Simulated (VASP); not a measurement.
A run of VASP 6.6.1 is set up as follows.

File INCAR:

```
SYSTEM = LiCuS2
ALGO = Normal
EDIFF = 1E-6
ENCUT = 750
GGA = PS
GGA_COMPAT = .FALSE.
ISIF = 2
ISMEAR = -1
LASPH = .TRUE.
LCHARG = .FALSE.
LREAL = .FALSE.
LWAVE = .FALSE.
NBANDS = 21
NELM = 120
PREC = Accurate
SIGMA = 0.05
```

The input KPOINTS:

```
k-points
0
G
  6 6 4
  0 0 0
```

File POSCAR:

```
LiCuS2
1.0
    3.8660760000     -1.7105530000      0.0000000000
    3.8660760000      1.7105530000      0.0000000000
   -2.8010740000      0.0000000000      5.3726510000
Li Cu S
1 1 2
Direct
    0.5000000000      0.5000000000      0.5000000000
    0.5000000000      0.5000000000      0.0000000000
    0.8731620000      0.8731620000      0.7343349996
    0.1268380000      0.1268380000      0.2656650004
```

Potentials or basis: VASP PAW PBE potentials, release 64 (Li_sv, Cu, S).

Launch:

```bash
$ cat potpaw_PBE.64/Li_sv/POTCAR potpaw_PBE.64/Cu/POTCAR potpaw_PBE.64/S/POTCAR > POTCAR
$ mpirun -np 1 vasp_std > vasp.out
```

Estimate the largest force.

0.268 eV/Å.

Estimate the band gap on the k mesh.

zero (band 13 reaches 4.13 eV, above the bottom of band 14 at 3.07 eV).

Stress tensor (GPa, compression positive):
```
-1.29  0.00 -0.68
 0.00 -4.75  0.00
-0.68  0.00 -4.46
```

Caveat: the PAW data sets were made with another functional, which shifts forces and pressure a little. With open d or f shells a metallic result of PBEsol can be an artefact of self-interaction; +U or a hybrid may open a gap.

Timing: the PBEsol single point behind this (4 atoms in its input) took 3.4 min (wall time) on one MPI rank of Intel Xeon Platinum 8488C (Sapphire Rapids). The host was shared, so the time is rough.
